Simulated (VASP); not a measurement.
# SrO (Fm-3m) in VASP: further runs

One crystal, SrO, is run at these levels: PBE+D3(BJ); tasks: single point, relaxation of cell and atoms.

All numbers are computed with VASP 6.6.1; they aren't measurements. Logs are shortened: lines on timing, memory, paths and dates and some standing lists are left out, and cuts for length are marked.

## 1. The cell of the first run

It takes space group Fm-3m (No. 225, cubic). The conventional cell has a = 5.149 Å, b = 5.149 Å, c = 5.149 Å, α = 90.00°, β = 90.00°, γ = 90.00°. Sr (site symmetry m-3m) has 6 O at 2.57 Å as nearest neighbours. O (site symmetry m-3m) has 6 Sr at 2.57 Å as nearest neighbours.

## 2. Single point, PBE+D3(BJ) (relaxed under DFT PBE+D3(BJ), scalar-relativistic, plane waves, PAW)

Contents of INCAR:

```
SYSTEM = SrO
  PREC = Accurate
  ENCUT = 520
  EDIFF = 1E-6
  ISMEAR = 0
  SIGMA = 0.01
  LREAL = .FALSE.
  LASPH = .TRUE.
  NELM = 60
  ALGO = Normal
  ISIF = 2
  LWAVE = .FALSE.
  LCHARG = .FALSE.
  GGA = PE
  IVDW = 12
  NBANDS = 15
```

Contents of KPOINTS:

```
regular mesh
0
G
  8 8 8
  0 0 0
```

Contents of POSCAR:

```
SrO
1.0
    0.0000000000      2.5746536180      2.5746536180
    2.5746536180      0.0000000000      2.5746536180
    2.5746536180      2.5746536180      0.0000000000
Sr O
1 1
Direct
    0.5000000000      0.5000000000      0.5000000000
    0.0000000000      0.0000000000      0.0000000000
```

Potentials or basis: VASP PAW PBE potentials, release 64 (Sr_sv, O).

Command:

```console
$ cat potpaw_PBE.64/Sr_sv/POTCAR potpaw_PBE.64/O/POTCAR > POTCAR
$ mpirun -np 1 vasp_std > vasp.out
```

OUTCAR:

```text
SYSTEM = SrO
   PREC = Accurate
   ENCUT = 520
   EDIFF = 1E-6
   ISMEAR = 0
   LREAL = .FALSE.
   LASPH = .TRUE.
   NELM = 60
   ISIF = 2
   GGA = PE
   IVDW = 12
 IVDW          = 12

 ion  position               nearest neighbor table
   1  0.500  0.500  0.500-   2 2.57   2 2.57   2 2.57   2 2.57   2 2.57   2 2.57
   2  0.000  0.000  0.000-   1 2.57   1 2.57   1 2.57   1 2.57   1 2.57   1 2.57

  LATTYP: Found a face centered cubic cell.
 ALAT       =     5.1493072360

  Lattice vectors:

 A1 = (   0.0000000000,   2.5746536180,   2.5746536180)
 A2 = (   2.5746536180,   0.0000000000,   2.5746536180)
 A3 = (   2.5746536180,   2.5746536180,   0.0000000000)

Analysis of symmetry for initial positions (statically):
=====================================================================
 Subroutine PRICEL returns:
 Original cell was already a primitive cell.

 Routine SETGRP: Setting up the symmetry group for a
 face centered cubic supercell.

 Subroutine GETGRP returns: Found 48 space group operations
 (whereof 48 operations were pure point group operations)
 out of a pool of 48 trial point group operations.

The static configuration has the point symmetry O_h .

Analysis of symmetry for dynamics (positions and initial velocities):
=====================================================================
 Subroutine PRICEL returns:
 Original cell was already a primitive cell.

 Routine SETGRP: Setting up the symmetry group for a
 face centered cubic supercell.

 Subroutine GETGRP returns: Found 48 space group operations
 (whereof 48 operations were pure point group operations)
 out of a pool of 48 trial point group operations.

The dynamic configuration has the point symmetry O_h .

 Subroutine INISYM returns: Found 48 space group operations
 (whereof 48 operations are pure point group operations),
 and found     1 'primitive' translations

----------------------------------------------------------------------------------------

                                     Primitive cell

  volume of cell :      34.1339

  direct lattice vectors                    reciprocal lattice vectors
     0.000000000  2.574653618  2.574653618    -0.194200881  0.194200881  0.194200881
     2.574653618  0.000000000  2.574653618     0.194200881 -0.194200881  0.194200881
     2.574653618  2.574653618  0.000000000     0.194200881  0.194200881 -0.194200881

  length of vectors
     3.641110065  3.641110065  3.641110065     0.336365792  0.336365792  0.336365792

  position of ions in fractional coordinates (direct lattice)
     0.500000000  0.500000000  0.500000000
     0.000000000  0.000000000  0.000000000

  ion indices of the primitive-cell ions
   primitive index   ion index
                 1           1
                 2           2

----------------------------------------------------------------------------------------

 KPOINTS: regular mesh

Automatic generation of k-mesh.
 Grid dimensions read from file:
 generate k-points for:    8    8    8

 Generating k-lattice:

  Cartesian coordinates                     Fractional coordinates (reciprocal lattice)
    -0.024275110  0.024275110  0.024275110     0.125000000  0.000000000  0.000000000
     0.024275110 -0.024275110  0.024275110     0.000000000  0.125000000  0.000000000
     0.024275110  0.024275110 -0.024275110     0.000000000  0.000000000  0.125000000

  Length of vectors
     0.042045724  0.042045724  0.042045724

  Shift w.r.t. Gamma in fractional coordinates (k-lattice)
     0.000000000  0.000000000  0.000000000

 Subroutine IBZKPT returns following result:
 ===========================================

 Found     29 irreducible k-points:

 Following reciprocal coordinates:
            Coordinates               Weight
  0.000000  0.000000  0.000000      1.000000
  0.125000  0.000000  0.000000      8.000000
  0.250000  0.000000  0.000000      8.000000
  0.375000  0.000000  0.000000      8.000000
  0.500000  0.000000  0.000000      4.000000
  0.125000  0.125000  0.000000      6.000000
[... 16 lines left out ...]
  0.500000  0.250000  0.125000     48.000000
 -0.375000  0.250000  0.125000     24.000000
 [... further k-points ...]
   k-points           NKPTS =     29   k-points in BZ     NKDIM =     29   number of bands    NBANDS=     15
   number of dos      NEDOS =    301   number of ions     NIONS =      2
   total plane-waves  NPLWV =  21952
   dimension x,y,z NGX =    28 NGY =   28 NGZ =   28
   dimension x,y,z NGXF=    56 NGYF=   56 NGZF=   56
   ions per type =               1   1
   NGX,Y,Z   is equivalent  to a cutoff of  12.78, 12.78, 12.78 a.u.
   NGXF,Y,Z  is equivalent  to a cutoff of  25.57, 25.57, 25.57 a.u.
 SYSTEM =  SrO
   PREC   = accura    normal or accurate (medium, high low for compatibility)
   ISTART =      0    job   : 0-new  1-cont  2-samecut
   ICHARG =      2    charge: 1-file 2-atom 10-const
   ISPIN  =      1    spin polarized calculation?
   LNONCOLLINEAR =      F non collinear calculations
   LSORBIT =      F    spin-orbit coupling
   LASPH  =      T    aspherical Exc in radial PAW
   ENCUT  =  520.0 eV  38.22 Ry    6.18 a.u.   6.77  6.77  6.77*2*pi/ulx,y,z
   NELM   =     60;   NELMIN=  2; NELMDL= -5     # of ELM steps
   EDIFF  = 0.1E-05   stopping-criterion for ELM
   LREAL  =      F    real-space projection
   EDIFFG = 0.1E-04   stopping-criterion for IOM
   NSW    =      0    number of steps for IOM
   IBRION =     -1    ionic relax: 0-MD 1-quasi-New 2-CG
   NFREE  =      0    steps in history (QN), initial steepest desc. (CG)
   ISIF   =      2    stress and relaxation
   ISYM   =      2    0-nonsym 1-usesym 2-fastsym
   POTIM  = 0.5000    time-step for ionic-motion
   TEBEG  =    0.0;   TEEND  =   0.0 temperature during run
   PSTRESS=    0.0 pullay stress
   NELECT =      16.0000    total number of electrons
   NUPDOWN=      -1.0000    fix difference up-down
   EMIN   =  10.00;   EMAX   =-10.00  energy-range for DOS
   EFERMI =   0.00;   METHOD = LEGACY
   ISMEAR =     0;   SIGMA  =   0.01  broadening in eV -4-tet -1-fermi 0-gaus
   EFERMI_NEDOS =   21; number of points for ismear=-14 and -15
   IALGO  =     38    algorithm
   IMIX   =      4    mixing-type and parameters
     AMIX     =   0.40;   BMIX     =  1.00
     AMIX_MAG =   1.60;   BMIX_MAG =  1.00
  volume/ion in A,a.u.               =      17.07       115.17
  Fermi-wavevector in a.u.,A,eV,Ry     =   1.271704  2.403172 22.003762  1.617231
  Thomas-Fermi vector in A             =   2.404622
   LORBIT       =      0    0 simple, 1 ext, 2 COOP (PROOUT), +10 PAW based schemes
   GGA     = PE    functional components
   LHFCALC =     F    Hartree Fock is set to
   AEXX    =    0.0000 exact exchange contribution
   IVDW    =    12    specifies the selected vdW correction
   LEPSILON=     F    determine dielectric tensor
   LRPA    =     F    only Hartree local field effects (RPA)
 non-spin polarized calculation
 Gauss-broadening in eV      SIGMA  =   0.01
  energy-cutoff  :      520.00
  volume of cell :       34.13
 maximum number of plane-waves:       941
   NGX = 13   NGY = 13   NGZ = 13

 number of electron      15.9999997 magnetization

 Free energy of the ion-electron system (eV)
  ---------------------------------------------------
  ext. energy  EPLUGINS =         0.00000000
  ---------------------------------------------------
  free energy    TOTEN  =       -12.04433579 eV

  energy without entropy =      -12.04433579  energy(sigma->0) =      -12.04433579

 E-fermi :   1.8406     XC(G=0): -10.0064

 val. band max:        1.6431708962   @ k =   0.0000   0.0000   0.0000
 cond. band min:       4.9103635317   @ k =   0.5000   0.5000   0.0000
 fundamental gap:      3.2671926355
 Fermi energy:         1.8405976399

 k-point     1 :       0.0000    0.0000    0.0000
  band No.  band energies     occupation
      1     -30.7606      2.00000
      2     -13.4421      2.00000
      3     -12.4030      2.00000
      4     -12.4030      2.00000
      5     -12.4030      2.00000
      6       1.6432      2.00000
      7       1.6432      2.00000
      8       1.6432      2.00000
      9       5.5958      0.00000
     10       7.8445      0.00000
     11       7.8445      0.00000
     12       7.8445      0.00000
     13      10.0020      0.00000
     14      10.0020      0.00000
     15      14.3336      0.00000

 k-point     2 :       0.1250    0.0000    0.0000
  band No.  band energies     occupation
      1     -30.7411      2.00000
      2     -13.8101      2.00000
      3     -12.4150      2.00000
      4     -12.4150      2.00000
      5     -12.0828      2.00000
      6       1.1922      2.00000
      7       1.4476      2.00000
      8       1.4476      2.00000
      9       6.2915      0.00000
     10       7.6962      0.00000
     11       8.1487      0.00000
     12       8.1487      0.00000
     13      10.4064      0.00000
     14      10.4064      0.00000
     15      15.3236      0.00000

 k-point     3 :       0.2500    0.0000    0.0000
  band No.  band energies     occupation
      1     -30.6934      2.00000
      2     -14.3797      2.00000
      3     -12.4439      2.00000
      4     -12.4439      2.00000
      5     -11.6300      2.00000
      6       0.3705      2.00000
      7       1.0253      2.00000
      8       1.0253      2.00000
      9       7.6142      0.00000
     10       7.8418      0.00000
     11       8.9736      0.00000
     12       8.9736      0.00000
     13      11.4177      0.00000
     14      11.4177      0.00000
     15      17.2946      0.00000
[... 343 lines left out ...]
 k-point    23 :       0.5000    0.2500    0.1250
  band No.  band energies     occupation
      1     -30.6205      2.00000
      2     -14.5722      2.00000
      3     -12.7624      2.00000
      4     -12.5749      2.00000
      5     -11.5978      2.00000
      6       0.1103      2.00000
      7       0.7150      2.00000
      8       1.1225      2.00000
      9       7.1974      0.00000
     10       8.7998      0.00000
     11      10.5180      0.00000
     12      10.6916      0.00000
     13      12.6714      0.00000
     14      13.6326      0.00000
     15      15.8907      0.00000

 k-point    24 :      -0.3750    0.2500    0.1250
  band No.  band energies     occupation
      1     -30.6045      2.00000
      2     -14.6392      2.00000
      3     -12.7849      2.00000
      4     -12.6283      2.00000
      5     -11.5683      2.00000
      6       0.0740      2.00000
      7       0.7827      2.00000
      8       0.8585      2.00000
      9       7.9952      0.00000
     10       8.3589      0.00000
     11      10.9113      0.00000
     12      11.1082      0.00000
     13      13.1919      0.00000
     14      14.5220      0.00000
     15      14.9434      0.00000

 [... further k-points ...]

------------------------ aborting loop because EDIFF is reached ----------------------------------------

 Edisp (eV)   -0.48933

 E8    (eV) :    -0.2385

  FORCE on cell =-STRESS in cart. coord.  units (eV):
  Direction    XX          YY          ZZ          XY          YZ          ZX
  --------------------------------------------------------------------------------------
  -------------------------------------------------------------------------------------
  Total       0.12182     0.12182     0.12182    -0.00000     0.00000     0.00000
  in kB       5.71786     5.71786     5.71786    -0.00000     0.00000     0.00000
  external pressure =        5.72 kB  Pullay stress =        0.00 kB

 VOLUME and BASIS-vectors are now :
 -----------------------------------------------------------------------------
  energy-cutoff  :      520.00
  volume of cell :       34.13
      direct lattice vectors                 reciprocal lattice vectors
     0.000000000  2.574653618  2.574653618    -0.194200881  0.194200881  0.194200881
     2.574653618  0.000000000  2.574653618     0.194200881 -0.194200881  0.194200881
     2.574653618  2.574653618  0.000000000     0.194200881  0.194200881 -0.194200881

 POSITION                                       TOTAL-FORCE (eV/Angst)
 -----------------------------------------------------------------------------------
      2.57465      2.57465      2.57465        -0.000000      0.000000      0.000000
      0.00000      0.00000      0.00000         0.000000     -0.000000     -0.000000
 -----------------------------------------------------------------------------------
    total drift:                                0.000000      0.000000      0.000000

  FREE ENERGIE OF THE ION-ELECTRON SYSTEM (eV)
  ---------------------------------------------------
  free  energy   TOTEN  =       -12.5336641873 eV

  energy  without entropy=      -12.5336641873  energy(sigma->0) =      -12.53366419
```

It took 8.1 s on 1 thread of AMD EPYC 9R45 (Zen 5), shared host; peak memory 0.14 GiB.

Results:

* Free energy: -12.5337 eV
* Pressure: 0.6 GPa
* Band gap on the k mesh: 3.27 eV, indirect (least direct gap 3.36 eV)
* Dispersion energy per atom: -0.245 eV

Levels at points of the mesh, in eV from the valence-band top:
```tsv
k point	band 6	band 7	band 8	band 9	band 10	band 11
(0.00, 0.00, 0.00)	0.00	0.00	0.00	3.95	6.20	6.20
(0.50, 0.00, 0.00)	-2.16	-1.13	-1.13	6.53	8.42	8.82
(0.50, 0.50, 0.00)	-0.44	-0.09	-0.09	3.27	7.77	10.15
```

A k mesh can miss the band edges.

## 3. Relaxation of cell and atoms, PBE+D3(BJ) (relaxed under DFT PBE+D3(BJ), scalar-relativistic, plane waves, PAW)

Contents of INCAR:

```
PREC = Accurate
ENCUT = 600
EDIFF = 1E-6
ISMEAR = 0
SIGMA = 0.01
LREAL = F
LASPH = T
NELM = 100
ALGO = Normal
ISIF = 3
LWAVE = F
LCHARG = F
GGA = PE
IVDW = 12
IBRION = 2
NSW = 80
EDIFFG = -0.001
```

Contents of KPOINTS:

```
Automatic mesh
0
Gamma
  8 8 8
```

Contents of POSCAR:

```
SrO
1.0
    0.0000000000      2.5975020322      2.5975020322
    2.5975020322      0.0000000000      2.5975020322
    2.5975020322      2.5975020322      0.0000000000
Sr O
1 1
Direct
    0.5000000000      0.5000000000      0.5000000000
    0.0000000000      0.0000000000      0.0000000000
```

Potentials or basis: VASP PAW PBE potentials, release 64 (Sr_sv, O).

Command:

```console
$ cat potpaw_PBE.64/Sr_sv/POTCAR potpaw_PBE.64/O/POTCAR > POTCAR
$ mpirun -np 1 vasp_std > vasp.out
```

It took 58 s on 1 thread of AMD EPYC 9R45 (Zen 5), shared host; peak memory 0.16 GiB.

Results (log left out):

| Property | Result |
| --- | --- |
| Free energy | -12.5367 eV |
| Relaxed volume | 17.16 Å³/atom |
| Relaxed cell | a = 3.647 Å, b = 3.647 Å, c = 3.647 Å, α = 60.00°, β = 60.00°, γ = 60.00° |
| Space group after relaxing (to 0.05 Å) | Fm-3m (No. 225) |
| Energy gained by relaxing | 2.2 meV/atom |
| Ionic steps | 26 |
| Pressure after relaxing | 0.0 GPa |
| Band gap on the k mesh | 3.27 eV, indirect (least direct gap 3.37 eV) |
| Dispersion energy per atom | -0.243 eV |

Step by step:
| step | energy change (eV) | largest force (eV/Å) | pressure (GPa) | volume (Å³) |
| --- | --- | --- | --- | --- |
| 1 | 0.0000 | 0.0000 | -1.83 | 35.05 |
| 2 | -0.0038 | 0.0000 | 0.70 | 34.05 |
| 3 | -0.0043 | 0.0000 | 0.01 | 34.31 |
| 4 | -0.0043 | 0.0000 | -0.02 | 34.32 |
| 5 | -0.0043 | 0.0000 | -0.03 | 34.32 |
| 6 | -0.0043 | 0.0000 | -0.03 | 34.32 |
| 7 | -0.0043 | 0.0000 | -0.03 | 34.32 |
| 8 | -0.0043 | 0.0000 | -0.03 | 34.32 |
| 9 | -0.0043 | 0.0000 | -0.03 | 34.32 |
| 10 | -0.0043 | 0.0000 | -0.03 | 34.32 |
| 11 | -0.0043 | 0.0000 | -0.03 | 34.32 |
| 12 | -0.0043 | 0.0000 | -0.03 | 34.32 |
| 13 | -0.0043 | 0.0000 | -0.03 | 34.32 |
| 14 | -0.0043 | 0.0000 | -0.03 | 34.32 |
| 15 | -0.0043 | 0.0000 | -0.03 | 34.32 |
| 16 | -0.0043 | 0.0000 | -0.04 | 34.32 |
| 17 | -0.0043 | 0.0000 | -0.04 | 34.32 |
| 18 | -0.0043 | 0.0000 | -0.04 | 34.31 |
| 19 | -0.0043 | 0.0000 | -0.04 | 34.31 |
| 20 | -0.0043 | 0.0000 | 0.02 | 34.29 |
| 21 | -0.0043 | 0.0000 | 0.04 | 34.30 |
| 22 | -0.0043 | 0.0000 | 0.05 | 34.30 |
| 23 | -0.0043 | 0.0000 | 0.02 | 34.31 |
| 24 | -0.0043 | 0.0000 | 0.02 | 34.31 |
| 25 | -0.0043 | 0.0000 | 0.01 | 34.31 |
| 26 | -0.0043 | 0.0000 | 0.01 | 34.31 |

Final structure:
```
CELL_PARAMETERS angstrom
0.00000 2.57909 2.57909
2.57909 0.00000 2.57909
2.57909 2.57909 0.00000
ATOMIC_POSITIONS crystal
Sr 0.50000 0.50000 0.50000
O 0.00000 0.00000 0.00000
```

Levels at points of the mesh, in eV from the valence-band top:
| k point | band 6 | band 7 | band 8 | band 9 | band 10 | band 11 |
| --- | --- | --- | --- | --- | --- | --- |
| (0.00, 0.00, 0.00) | 0.00 | 0.00 | 0.00 | 3.92 | 6.19 | 6.19 |
| (0.50, 0.00, 0.00) | -2.15 | -1.12 | -1.12 | 6.51 | 8.38 | 8.79 |
| (0.50, 0.50, 0.00) | -0.45 | -0.09 | -0.09 | 3.27 | 7.73 | 10.11 |
